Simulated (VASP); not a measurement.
A run of VASP 6.6.1 is set up as follows.

Contents of INCAR:

```
PREC     = Accurate       # precision mode
ENCUT    = 400            # plane-wave cutoff, eV
EDIFF    = 1E-7           # SCF threshold, eV
ISMEAR   = -1             # smearing method
SIGMA    = 0.02           # smearing width, eV
LREAL    = F              # projectors in reciprocal space
LASPH    = T              # aspherical terms in the spheres
NELM     = 120            # most SCF steps
ALGO     = Normal         # electronic algorithm
ISIF     = 2              # what is computed and relaxed
LWAVE    = F              # write WAVECAR
LCHARG   = T              # write CHGCAR
ISPIN    = 2              # spin polarisation
MAGMOM   = 3 -3 1 -1 0 0 0 0 # initial moments
LORBIT   = 11             # projections on sites
LMAXMIX  = 4              # l up to which the mixer works
GGA      = PS             # functional
LELF     = T              # ELF
LVHAR    = T
```

The input KPOINTS:

```
Automatic mesh
0
Gamma
  6 9 6
```

File POSCAR:

```
TiFeH2
1.0
    4.6970000000      0.0000000000      0.0000000000
    0.0000000000      2.8350000000      0.0000000000
   -0.5778385306      0.0000000000      4.6724048019
Fe Ti H
2 2 4
Cartesian
    3.2827990717      0.0194821200      0.9461946792
    0.8023230554      0.0240096150      3.7627483282
    0.8816054207      1.4054455800      1.2449669319
    3.2142073857      1.4575642200      3.4230691715
    2.0490000106      0.0551974500      2.3579898245
    2.3592705175      1.4080055850      0.0134425086
   -0.2999957079      0.0361774350      2.3419447865
   -0.0076775689      0.0140616000     -0.0784450042
```

Potentials or basis: VASP PAW PBE potentials, release 64 (Fe, Ti_sv, H_s).

Command:

```console
$ cat potpaw_PBE.64/Fe/POTCAR potpaw_PBE.64/Ti_sv/POTCAR potpaw_PBE.64/H_s/POTCAR > POTCAR
$ mpirun -np 1 vasp_std > vasp.out
```

(1) Predict the pressure.

(2) Estimate the net moment.

(3) Predict the site moments.

(4) Estimate the largest force.

Answers

(1) -10.2 GPa.

(2) 0.23 μB per cell.

(3) Fe +1.14, -0.91; Ti -0.01, +0.01; H +0.00, -0.00 μB.

(4) 1.446 eV/Å.

Caveat: the PAW data sets were made with another functional, which shifts forces and pressure a little.

Cost: the VASP run behind this (8 atoms in its input) took 8.4 min (wall time) on one MPI rank of Intel Xeon Platinum 8488C (Sapphire Rapids). The host was shared with other jobs, which can slow a run.
